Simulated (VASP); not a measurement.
## BeTe (zinc blende): computed properties

The numbers are results of PBE GGA, VASP's PBE PAW potentials (set 64) (plane waves; VASP), not measurements.

For BeTe, the space group is F-43m (216). The cell is a = b = c = 5.6684 Å, α = β = γ = 90.00°, the volume per atom is 22.77 Å³/atom and the band gap (over mesh and band path) is 2.02 eV. The smallest direct gap (over mesh and band path) is 3.63 eV and the Hill bulk modulus comes out as 56.6 GPa. The Hill shear modulus is 40.3 GPa and the Poisson's ratio comes out as 0.212. The band-edge character comes out as indirect, Γ to X. The density comes out as 4.98 g/cm³, the mean ε∞ (DFPT) is 7.54 and the mean ε∞ (independent particles) comes out as 7.89. The mean static ε is 8.70. The optical Γ-point spectrum comes out as 455 (×3) cm⁻¹ without LO–TO splitting, which in this polar crystal lifts the longitudinal mode above the other two. The C11 is 96.4 GPa, the C12 comes out as 36.6 GPa and the C44 comes out as 49.3 GPa.

```
CELL_PARAMETERS angstrom
      0.00000     2.83421     2.83421
      2.83421     0.00000     2.83421
      2.83421     2.83421     0.00000
ATOMIC_POSITIONS crystal
  Be 0.00000 0.00000 0.00000
  Te 0.25000 0.25000 0.25000
```

Measured: gap 2.80 eV (computed value off by -0.78 eV), as given by Das et al., (2018), arXiv:1807.05623; a 5.626 Å (the computed value is slightly larger), as given by Fabio Bernardini et al., Physical review. B, Condensed matter (2000), arXiv:cond-mat/0007180. The calculation is for a static lattice, while the measured a holds thermal and zero-point effects, which are part of the difference. Unless said otherwise, spin-orbit coupling is left out, though it shifts the bands of the heavy elements here.

The compound is BeTe in the zinc blende structure. It was relaxed first. Symmetry was kept, so distortions that lower it aren't found.
